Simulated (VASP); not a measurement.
**Ba3Cr2O8: magnetic orders**

Wanted: the lowest of several collinear orders of Ba3Cr2O8. The start is a cell from a database of measured crystal structures.

Main program and level: VASP 6.6.1; PBE, DFT+U (Cr d 3.5 eV), spin-polarised, from parallel moments; plane waves and PAW (Ba_sv, Cr_pv, O), in the first sound run; inputs show where later runs differ.

## 1. The starting structure

Symmetry: R-3m, No. 166, trigonal system. Conventional cell: a = 5.745 Å, b = 5.745 Å, c = 21.388 Å, α = 90.00°, β = 90.00°, γ = 120.00°. Ba has 12 O at 2.76 to 3.32 Å nearest. Nearest to Ba lie 10 O at 2.63 to 2.93 Å. Nearest to Cr lie 4 O at 1.68 to 1.71 Å. Nearest to O lie 1 Cr at 1.71 Å and 4 Ba at 2.76 to 2.93 Å. Nearest to O lie 1 Cr at 1.68 Å and 4 Ba at 2.63 to 3.32 Å. Farther neighbours and most contacts between anions are not listed.

As a file:

```xyz
13
Lattice="2.8725 1.6584 7.1294 -2.8725 1.6584 7.1294 0.0000 -3.3169 7.1294" Properties=species:S:1:pos:R:3 pbc="T T T"
Ba    0.0000    0.0000    0.0000
Ba    0.0000    0.0000    4.4044
Ba    0.0000    0.0000   16.9839
Cr    0.0000    0.0000    8.7059
Cr    0.0000    0.0000   12.6824
O     1.3930   -0.8043   12.0924
O     0.0000    1.6086   12.0924
O    -1.3930   -0.8043   12.0924
O    -1.3930    0.8043    9.2959
O     1.3930    0.8043    9.2959
O     0.0000   -1.6086    9.2959
O     0.0000    0.0000    7.0308
O     0.0000    0.0000   14.3575
```

## 2. Magnetic order, start order ferro

Each run starts from other signs of the moments at the same geometry and cutoff; gentle mixing helps it keep them. Any wave vector in a name is a fraction of the reciprocal vectors of the first cell as typed.

INCAR reads:

```
SYSTEM = Ba3Cr2O8
PREC = Normal
ENCUT = 480
EDIFF = 1E-06
NELM = 150
ISMEAR = -1
SIGMA = 0.05
LREAL = .FALSE.
ALGO = Normal
GGA = PE
NBANDS = 62
ISPIN = 2
MAGMOM = 0 0 0 3 3 0 0 0 0 0 0 0 0
LDAU = .TRUE.
LDAUTYPE = 2
LDAUL = -1 2 -1
LDAUU = 0 3.5 0
LDAUJ = 0 0 0
LDAUPRINT = 1
LASPH = .TRUE.
LMAXMIX = 4
LORBIT = 11
LWAVE = .FALSE.
LCHARG = .TRUE.
KPAR = 4
AMIX = 0.2
BMIX = 1E-04
AMIX_MAG = 0.8
BMIX_MAG = 1E-04
```

POSCAR reads:

```
Ba3Cr2O8
1.0
    2.8725000000      1.6584386482      7.1294333333
   -2.8725000000      1.6584386482      7.1294333333
    0.0000000000     -3.3168772965      7.1294333333
Ba Cr O
3 2 8
Direct
    0.0000000000      0.0000000000      0.0000000000
    0.2059240000      0.2059240000      0.2059240000
    0.7940760000      0.7940760000      0.7940760000
    0.4070420000      0.4070420000      0.4070420000
    0.5929580000      0.5929580000      0.5929580000
    0.7270300000      0.2420700000      0.7270300000
    0.7270300000      0.7270300000      0.2420700000
    0.2420700000      0.7270300000      0.7270300000
    0.2729700000      0.7579300000      0.2729700000
    0.7579300000      0.2729700000      0.2729700000
    0.2729700000      0.2729700000      0.7579300000
    0.3287200000      0.3287200000      0.3287200000
    0.6712800000      0.6712800000      0.6712800000
```

KPOINTS reads:

```
Automatic mesh
0
Gamma
6 6 6
0 0 0
```

PAW data sets: Ba_sv, Cr_pv and O (PBE family, release 64).

Run with:

```sh
> mpirun -np 4 vasp_std
```

Output:

```text
[banner, memory and clock lines left out]
running    4 mpi-ranks, on    1 nodes
 distrk:  each k-point on    1 cores,    4 groups
 distr:  one band on    1 cores,    1 groups

 POSCAR found type information on POSCAR BaCrO
 POSCAR found :  3 types and      13 ions
 LDA part: xc-table for (Slater+PW92), standard interpolation
 POSCAR, INCAR and KPOINTS ok, starting setup
 FFT: planning ... GRIDC
 FFT: planning ... GRID_SOFT
 FFT: planning ... GRID
 WAVECAR not read
 entering main loop
       N       E                     dE             d eps       ncg     rms          rms(c)
DAV:   1     0.102672694480E+04    0.10267E+04   -0.51420E+04  8176   0.152E+03
DAV:   2    -0.106762798275E+02   -0.10374E+04   -0.99799E+03  9920   0.406E+02
DAV:   3    -0.111673874067E+03   -0.10100E+03   -0.10027E+03  9640   0.138E+02
DAV:   4    -0.115228934496E+03   -0.35551E+01   -0.35327E+01 11088   0.241E+01
DAV:   5    -0.115363007787E+03   -0.13407E+00   -0.13377E+00 11976   0.425E+00    0.636E+01
DAV:   6    -0.880411980212E+02    0.27322E+02   -0.10234E+02 11044   0.595E+01    0.199E+01
DAV:   7    -0.892257910489E+02   -0.11846E+01   -0.26660E+01 10804   0.230E+01    0.221E+01
DAV:   8    -0.889441600328E+02    0.28163E+00   -0.18781E+00 11192   0.931E+00    0.125E+01
DAV:   9    -0.893098514171E+02   -0.36569E+00   -0.14686E+00 10382   0.113E+01    0.747E+00
DAV:  10    -0.889494654017E+02    0.36039E+00   -0.48462E-01 10292   0.739E+00    0.749E-01
DAV:  11    -0.889435189242E+02    0.59465E-02   -0.56530E-02  9930   0.119E+00    0.411E-01
DAV:  12    -0.889447154851E+02   -0.11966E-02   -0.17296E-02 10924   0.651E-01    0.259E-01
DAV:  13    -0.889443224289E+02    0.39306E-03   -0.18838E-03 10710   0.300E-01    0.174E-01
DAV:  14    -0.889445095026E+02   -0.18707E-03   -0.16434E-03  9336   0.230E-01    0.686E-02
DAV:  15    -0.889444661870E+02    0.43316E-04   -0.21537E-04 11030   0.762E-02    0.431E-02
DAV:  16    -0.889444688269E+02   -0.26399E-05   -0.60119E-05 10856   0.326E-02    0.250E-02
DAV:  17    -0.889444667766E+02    0.20503E-05   -0.20719E-05 10168   0.270E-02    0.105E-02
DAV:  18    -0.889444669732E+02   -0.19663E-06   -0.50667E-06  8178   0.131E-02
   1 F= -.88944467E+02 E0= -.88905790E+02  d E =-.773541E-01  mag=     2.0000
```

Wall time 5.6 min (4 MPI ranks of AMD EPYC 7R43, shared host); peak memory 2.5 GiB.

The logs omit lines about the potential files and the build; timing stands in the text.

Parts of OUTCAR (step 2):

```text
ion  position               nearest neighbor table
   1  0.000  0.000  0.000-   7 2.76  11 2.76   8 2.76   9 2.76  10 2.76   6 2.76  13 3.32  12 3.32
                            13 3.32  13 3.32  12 3.32  12 3.32   4 3.67   5 3.67   4 3.67   5 3.67
   2  0.206  0.206  0.206-  12 2.63  10 2.82   9 2.82  11 2.82   6 2.93   8 2.93   6 2.93   8 2.93
                             7 2.93   7 2.93   5 3.51   5 3.51   5 3.51   3 3.72   3 3.72   3 3.72
   3  0.794  0.794  0.794-  13 2.63   8 2.82   6 2.82   7 2.82  10 2.93   9 2.93   9 2.93  10 2.93
                            11 2.93  11 2.93   4 3.51   4 3.51   4 3.51   2 3.72   2 3.72   2 3.72
   4  0.407  0.407  0.407-  12 1.68  11 1.71   9 1.71  10 1.71   3 3.51   3 3.51   3 3.51   1 3.67
                             1 3.67   1 3.67
   5  0.593  0.593  0.593-  13 1.68   7 1.71   8 1.71   6 1.71   2 3.51   2 3.51   2 3.51   1 3.67
                             1 3.67   1 3.67
   6  0.727  0.242  0.727-   5 1.71   1 2.76   3 2.82   2 2.93   2 2.93
   7  0.727  0.727  0.242-   5 1.71   1 2.76   3 2.82   2 2.93   2 2.93
   8  0.242  0.727  0.727-   5 1.71   1 2.76   3 2.82   2 2.93   2 2.93
   9  0.273  0.758  0.273-   4 1.71   1 2.76   2 2.82   3 2.93   3 2.93
  10  0.758  0.273  0.273-   4 1.71   1 2.76   2 2.82   3 2.93   3 2.93
  11  0.273  0.273  0.758-   4 1.71   1 2.76   2 2.82   3 2.93   3 2.93
  12  0.329  0.329  0.329-   4 1.68   2 2.63   1 3.32   1 3.32   1 3.32
  13  0.671  0.671  0.671-   5 1.68   3 2.63   1 3.32   1 3.32   1 3.32

  LATTYP: Found a trigonal (rhomboedric) cell.
 ALAT       =     7.8632369069
 COS(alpha) =     0.7331007524

 Subroutine GETGRP returns: Found 12 space group operations
 (whereof 12 operations were pure point group operations)

The static configuration has the point symmetry D_3d.

 Found     32 irreducible k-points:

   k-points           NKPTS =     32   k-points in BZ     NKDIM =     32   number of bands    NBANDS=     62

   dimension x,y,z NGX =    42 NGY =   42 NGZ =   42
   dimension x,y,z NGXF=    84 NGYF=   84 NGZF=   84

   ENCUT  =  480.0 eV  35.28 Ry    5.94 a.u.  14.05 14.05 14.05*2*pi/ulx,y,z

   NELECT =     102.0000    total number of electrons

 k-points in reciprocal lattice and weights: Automatic mesh
   0.00000000  0.00000000  0.00000000       0.005
   0.16666667  0.00000000 -0.00000000       0.028
   0.33333333  0.00000000  0.00000000       0.028
   0.50000000  0.00000000  0.00000000       0.014
   0.16666667  0.16666667 -0.00000000       0.028
   0.33333333  0.16666667  0.00000000       0.056
   0.50000000  0.16666667  0.00000000       0.056
  -0.33333333  0.16666667 -0.00000000       0.056
  -0.16666667  0.16666667  0.00000000       0.028
[...]
-0.33333333  0.50000000  0.33333333       0.028
   0.50000000  0.50000000  0.50000000       0.005

atom =   4  type =  2  l = 2

 onsite density matrix

spin component  1

  0.5648  0.0000 -0.0000 -0.1238 -0.0000
  0.0000  0.6072 -0.0000 -0.0000 -0.1238
 -0.0000 -0.0000  0.4709  0.0000 -0.0000
 -0.1238 -0.0000  0.0000  0.6072 -0.0000
 -0.0000 -0.1238 -0.0000 -0.0000  0.5648

spin component  2

  0.3311 -0.0000  0.0000  0.0959  0.0000
 -0.0000  0.2905 -0.0000  0.0000  0.0959
  0.0000 -0.0000  0.4208 -0.0000 -0.0000
  0.0959  0.0000 -0.0000  0.2905  0.0000
  0.0000  0.0959 -0.0000  0.0000  0.3311

 occupancies and eigenvectors

  o =  0.2127  v =  0.0000  0.0000  0.0000  0.0000  0.0000  0.0000  0.7768 -0.0000  0.0000 -0.6297      0.0000  0.0000  0.0000  0.0000  0.0000  0.0000  0.0000  0.0000  0.0000  0.0000
  o =  0.2127  v =  0.0000  0.0000  0.0000  0.0000  0.0000  0.6297  0.0000 -0.0000 -0.7768 -0.0000      0.0000  0.0000  0.0000  0.0000  0.0000  0.0000  0.0000  0.0000  0.0000  0.0000
  o =  0.4089  v =  0.0000  0.0000  0.0000  0.0000  0.0000 -0.7768  0.0000 -0.0000 -0.6297 -0.0000      0.0000  0.0000  0.0000  0.0000  0.0000  0.0000  0.0000  0.0000  0.0000  0.0000
  o =  0.4089  v =  0.0000  0.0000  0.0000  0.0000  0.0000  0.0000 -0.6297 -0.0000  0.0000 -0.7768      0.0000  0.0000  0.0000  0.0000  0.0000  0.0000  0.0000  0.0000  0.0000  0.0000
  o =  0.4208  v =  0.0000  0.0000  0.0000  0.0000  0.0000  0.0000  0.0000 -1.0000  0.0000  0.0000      0.0000  0.0000  0.0000  0.0000  0.0000  0.0000  0.0000  0.0000  0.0000  0.0000
  o =  0.4604  v = -0.7644  0.0000 -0.0000 -0.6447 -0.0000  0.0000  0.0000  0.0000  0.0000  0.0000      0.0000  0.0000  0.0000  0.0000  0.0000  0.0000  0.0000  0.0000  0.0000  0.0000
  o =  0.4604  v =  0.0000  0.6447  0.0000 -0.0000  0.7644  0.0000  0.0000  0.0000  0.0000  0.0000      0.0000  0.0000  0.0000  0.0000  0.0000  0.0000  0.0000  0.0000  0.0000  0.0000
  o =  0.4709  v =  0.0000 -0.0000  1.0000 -0.0000 -0.0000  0.0000  0.0000  0.0000  0.0000  0.0000      0.0000  0.0000  0.0000  0.0000  0.0000  0.0000  0.0000  0.0000  0.0000  0.0000
  o =  0.7115  v =  0.0000  0.7644  0.0000  0.0000 -0.6447  0.0000  0.0000  0.0000  0.0000  0.0000      0.0000  0.0000  0.0000  0.0000  0.0000  0.0000  0.0000  0.0000  0.0000  0.0000
  o =  0.7115  v = -0.6447 -0.0000  0.0000  0.7644  0.0000  0.0000  0.0000  0.0000  0.0000  0.0000      0.0000  0.0000  0.0000  0.0000  0.0000  0.0000  0.0000  0.0000  0.0000  0.0000

atom =   5  type =  2  l = 2

 onsite density matrix

spin component  1

  0.5648  0.0000 -0.0000 -0.1238 -0.0000
  0.0000  0.6072 -0.0000  0.0000 -0.1238
 -0.0000 -0.0000  0.4709 -0.0000 -0.0000
 -0.1238  0.0000 -0.0000  0.6072 -0.0000
 -0.0000 -0.1238 -0.0000 -0.0000  0.5648

spin component  2

  0.3311 -0.0000 -0.0000  0.0959 -0.0000
 -0.0000  0.2905 -0.0000 -0.0000  0.0959
 -0.0000 -0.0000  0.4208  0.0000 -0.0000
  0.0959 -0.0000  0.0000  0.2905  0.0000
 -0.0000  0.0959 -0.0000  0.0000  0.3311

 occupancies and eigenvectors

  o =  0.2127  v =  0.0000  0.0000  0.0000  0.0000  0.0000  0.0000 -0.7768  0.0000  0.0000  0.6297      0.0000  0.0000  0.0000  0.0000  0.0000  0.0000  0.0000  0.0000  0.0000  0.0000
  o =  0.2127  v =  0.0000  0.0000  0.0000  0.0000  0.0000  0.6297  0.0000  0.0000 -0.7768  0.0000      0.0000  0.0000  0.0000  0.0000  0.0000  0.0000  0.0000  0.0000  0.0000  0.0000
  o =  0.4089  v =  0.0000  0.0000  0.0000  0.0000  0.0000 -0.7768  0.0000  0.0000 -0.6297  0.0000      0.0000  0.0000  0.0000  0.0000  0.0000  0.0000  0.0000  0.0000  0.0000  0.0000
  o =  0.4089  v =  0.0000  0.0000  0.0000  0.0000  0.0000  0.0000 -0.6297 -0.0000 -0.0000 -0.7768      0.0000  0.0000  0.0000  0.0000  0.0000  0.0000  0.0000  0.0000  0.0000  0.0000
  o =  0.4208  v =  0.0000  0.0000  0.0000  0.0000  0.0000  0.0000  0.0000 -1.0000 -0.0000  0.0000      0.0000  0.0000  0.0000  0.0000  0.0000  0.0000  0.0000  0.0000  0.0000  0.0000
  o =  0.4604  v = -0.7644  0.0000 -0.0000 -0.6447 -0.0000  0.0000  0.0000  0.0000  0.0000  0.0000      0.0000  0.0000  0.0000  0.0000  0.0000  0.0000  0.0000  0.0000  0.0000  0.0000
  o =  0.4604  v =  0.0000  0.6447  0.0000  0.0000  0.7644  0.0000  0.0000  0.0000  0.0000  0.0000      0.0000  0.0000  0.0000  0.0000  0.0000  0.0000  0.0000  0.0000  0.0000  0.0000
  o =  0.4709  v =  0.0000 -0.0000  1.0000 -0.0000 -0.0000  0.0000  0.0000  0.0000  0.0000  0.0000      0.0000  0.0000  0.0000  0.0000  0.0000  0.0000  0.0000  0.0000  0.0000  0.0000
  o =  0.7115  v =  0.0000  0.7644  0.0000  0.0000 -0.6447  0.0000  0.0000  0.0000  0.0000  0.0000      0.0000  0.0000  0.0000  0.0000  0.0000  0.0000  0.0000  0.0000  0.0000  0.0000
  o =  0.7115  v = -0.6447 -0.0000  0.0000  0.7644  0.0000  0.0000  0.0000  0.0000  0.0000  0.0000      0.0000  0.0000  0.0000  0.0000  0.0000  0.0000  0.0000  0.0000  0.0000  0.0000

 average (electrostatic) potential at core
       1 -35.4272       2 -35.5335       3 -35.5335       4 -74.6615       5 -74.6615
       6 -71.9780       7 -71.9780       8 -71.9780       9 -71.9780      10 -71.9780
      11 -71.9780      12 -72.0305      13 -72.0305

 E-fermi :   3.5382

 spin component 1
 k-point     1 :       0.0000    0.0000    0.0000
  band No.  band energies     occupation
    ...
     50       1.2517      1.00000
     51       3.5036      0.66666
     52       3.5036      0.66666
     53       3.5210      0.58539
     54       3.5210      0.58539
     55       5.8346      0.00000
     56       5.9474      0.00000
     57       5.9474      0.00000
     58       6.0707      0.00000
     59       6.0707      0.00000
    ...

 k-point     2 :       0.1667    0.0000   -0.0000
  band No.  band energies     occupation
    ...
     49       1.0420      1.00000
     50       1.1630      1.00000
     51       3.4231      0.90907
     52       3.5141      0.61813
     53       3.5360      0.51096
     54       3.6176      0.16962
     55       5.7730      0.00000
     56       5.8397      0.00000
     57       5.8699      0.00000
     58       5.9480      0.00000
    ...

 k-point     3 :       0.3333    0.0000    0.0000
  band No.  band energies     occupation
    ...
     47       0.9009      1.00000
     48       1.0161      1.00000
     49       1.0968      1.00000
     50       1.1344      1.00000
     51       3.2419      0.99734
     52       3.5865      0.27585
     53       3.5986      0.23005
     54       3.7352      0.01910
     55       5.5185      0.00000
     56       5.6346      0.00000
    ...

 k-point     4 :       0.5000    0.0000    0.0000
  band No.  band energies     occupation
    ...
     47       0.8715      1.00000
     48       1.0230      1.00000
     49       1.1378      1.00000
     50       1.1413      1.00000
     51       3.1504      0.99957
     52       3.6300      0.13755
     53       3.6388      0.11807
     54       3.7788      0.00807
     55       5.3885      0.00000
     56       5.5266      0.00000
    ...

 k-point     5 :       0.1667    0.1667   -0.0000
  band No.  band energies     occupation
    ...
     48       1.0770      1.00000
     49       1.0775      1.00000
     50       1.1638      1.00000
     51       3.4394      0.87836
     52       3.5193      0.59344
     53       3.5467      0.45757
     54       3.5760      0.31978
     55       5.7299      0.00000
     56       5.8176      0.00000
     57       5.9038      0.00000
    ...

 k-point     6 :       0.3333    0.1667    0.0000
  band No.  band energies     occupation
    ...
     47       0.9181      1.00000
     48       1.0121      1.00000
     49       1.0843      1.00000
     50       1.1335      1.00000
     51       3.3318      0.98416
     52       3.5569      0.40778
     53       3.5636      0.37564
     54       3.6685      0.06883
     55       5.5582      0.00000
     56       5.6582      0.00000
    ...

  Total        5.1149847      5.1149847      7.0668572      0.0000000     -0.0000000      0.0000000
  in kB       40.2151055     40.2151055     55.5611449      0.0000000     -0.0000000      0.0000000
  external PRESSURE =      45.3304520 kB  Pullay stress =       0.0000000 kB

  energy-cutoff  :      480.00
  volume of cell :      203.78
      direct lattice vectors                 reciprocal lattice vectors
     2.872500000  1.658438648  7.129433333     0.174064404  0.100496130  0.046754534
    -2.872500000  1.658438648  7.129433333    -0.174064404  0.100496130  0.046754534
     0.000000000 -3.316877296  7.129433333     0.000000000 -0.200992261  0.046754534

 POSITION                                       TOTAL-FORCE (eV/Angst)
 -----------------------------------------------------------------------------------
      0.00000      0.00000      0.00000         0.000000     -0.000000      0.000000
      0.00000     -0.00000      4.40436         0.000000     -0.000000      0.007235
      0.00000     -0.00000     16.98394         0.000000      0.000000     -0.007235
      0.00000     -0.00000      8.70594         0.000000     -0.000000      0.510763
      0.00000     -0.00000     12.68236         0.000000      0.000000     -0.510763
      1.39305     -0.80428     12.09245         0.323687     -0.186881     -0.159908
      0.00000      1.60855     12.09245         0.000000      0.373761     -0.159908
     -1.39305     -0.80428     12.09245        -0.323687     -0.186881     -0.159908
     -1.39305      0.80428      9.29585        -0.323687      0.186881      0.159908
      1.39305      0.80428      9.29585         0.323687      0.186881      0.159908
      0.00000     -1.60855      9.29585         0.000000     -0.373761      0.159908
      0.00000     -0.00000      7.03076         0.000000      0.000000     -0.933027
      0.00000     -0.00000     14.35754         0.000000     -0.000000      0.933027
 -----------------------------------------------------------------------------------
    total drift:                               -0.000000     -0.000000      0.000000

  FREE ENERGIE OF THE ION-ELECTRON SYSTEM (eV)
  ---------------------------------------------------
  free  energy   TOTEN  =       -88.9444669732 eV

  energy  without entropy=      -88.8671128398  energy(sigma->0) =      -88.90578991

 total charge
# of ion       s       p       d       tot
------------------------------------------
    1        1.997   5.633   0.242   7.872
    2        2.000   5.635   0.267   7.902
    3        2.000   5.635   0.267   7.902
    4        0.513   6.614   4.422  11.549
    5        0.513   6.614   4.422  11.549
    6        1.582   3.427   0.000   5.008
    7        1.582   3.427   0.000   5.008
    8        1.582   3.427   0.000   5.008
    9        1.582   3.427   0.000   5.008
   10        1.582   3.427   0.000   5.008
   11        1.582   3.427   0.000   5.008
   12        1.586   3.416   0.000   5.002
   13        1.586   3.416   0.000   5.002
--------------------------------------------------
tot         19.686  57.523   9.619  86.828

 magnetization (x)
# of ion       s       p       d       tot
------------------------------------------
    1        0.001  -0.004   0.002   0.000
    2        0.001  -0.002   0.007   0.006
    3        0.001  -0.002   0.007   0.006
    4        0.008   0.008   1.150   1.166
    5        0.008   0.008   1.150   1.166
    6       -0.001  -0.046   0.000  -0.047
    7       -0.001  -0.046   0.000  -0.047
    8       -0.001  -0.046   0.000  -0.047
    9       -0.001  -0.046   0.000  -0.047
   10       -0.001  -0.046   0.000  -0.047
   11       -0.001  -0.046   0.000  -0.047
   12       -0.001  -0.049   0.000  -0.050
   13       -0.001  -0.049   0.000  -0.050
--------------------------------------------------
tot          0.013  -0.366   2.317   1.963

[... 6 further parts left out ...]
```

The magnetic state follows from one typed start and may not be the lowest. Harder data sets than Ba_sv exist (the GW ones), and pressures, volumes and forces can shift noticeably with them.

Numbers from this step:

- electronic cycles: 18
- electrons: 102
- free energy (TOTEN): -88.9445 eV
- energy at zero smearing: -88.9058 eV
- Fermi energy: 3.538 eV
- moment of the cell, from the last line of the log: 2 μB
- metallic: yes

Spin moment in the PAW sphere by atom:

```csv
atom,spin moment in the PAW sphere (μB)
Ba1,0.00
Ba2,0.01
Ba3,0.01
Cr4,1.17
Cr5,1.17
O6,-0.05
O7,-0.05
O8,-0.05
O9,-0.05
O10,-0.05
O11,-0.05
O12,-0.05
O13,-0.05
```

Force by atom:

```csv
atom,x (eV/Å),y (eV/Å),z (eV/Å),size
Ba1,0.000,0.000,0.000,0.000
Ba2,0.000,0.000,0.007,0.007
Ba3,0.000,0.000,-0.007,0.007
Cr4,0.000,0.000,0.511,0.511
Cr5,0.000,0.000,-0.511,0.511
O6,0.324,-0.187,-0.160,0.407
O7,0.000,0.374,-0.160,0.407
O8,-0.324,-0.187,-0.160,0.407
O9,-0.324,0.187,0.160,0.407
O10,0.324,0.187,0.160,0.407
O11,0.000,-0.374,0.160,0.407
O12,0.000,0.000,-0.933,0.933
O13,0.000,0.000,0.933,0.933
```

Spin density in the ac plane of the conventional cell at fractional y = 0.010, with atoms of Ba and Cr and O within 0.2 Å of it.

Ten even steps from '0' (-0.1 e/Å³) to '9' (1.1 e/Å³), each cell a mean:
```
0000000000000000
0000000000000000
0000000000000000
0000000000000000
0000000000000000
0000000000000000
0000000000000000
0000000000000000
0000000000000000
9510000000000027
2200000000000012
0000000000000000
0000000000000000
4210000000000013
8510000000000026
0000000000000000
0000000000000000
0000000000000000
0000000000000000
0000000000000000
0000000000000000
0000000000000000
0000000000000000
0000000000000000
```
Columns run along a (5.7 Å), rows up along c (21.4 Å), edges of the conventional cell, whose origin can differ from the input's. Atoms in or near the plane, at fractional coordinates: Ba at (0.00, 0.00), Ba at (0.00, 0.21), Ba at (0.00, 0.79), Cr at (0.00, 0.41), Cr at (0.00, 0.59), O at (0.49, 0.23), O at (0.51, 0.77), O at (0.00, 0.33), O at (0.00, 0.67).

[end of part 1 of 3]

[Lines on the potential files, build, host, timing and source positions are cut from VASP's logs without a mark.]

[Logs are printed without paths, hosts, clocks, repeated set-up lines and the standing remarks that a program may print on its own settings, such as how far it seeks lower states.]

[Hosts, paths, dates, database ids (printed as entryN), source tags and the programs' standing remarks are cut or masked in the printed files.]

[Runs that stopped without an error message from VASP are left out.]

[In band tables of VASP the shares of atoms and orbitals are scaled to a sum of 1 inside the atoms' spheres.]
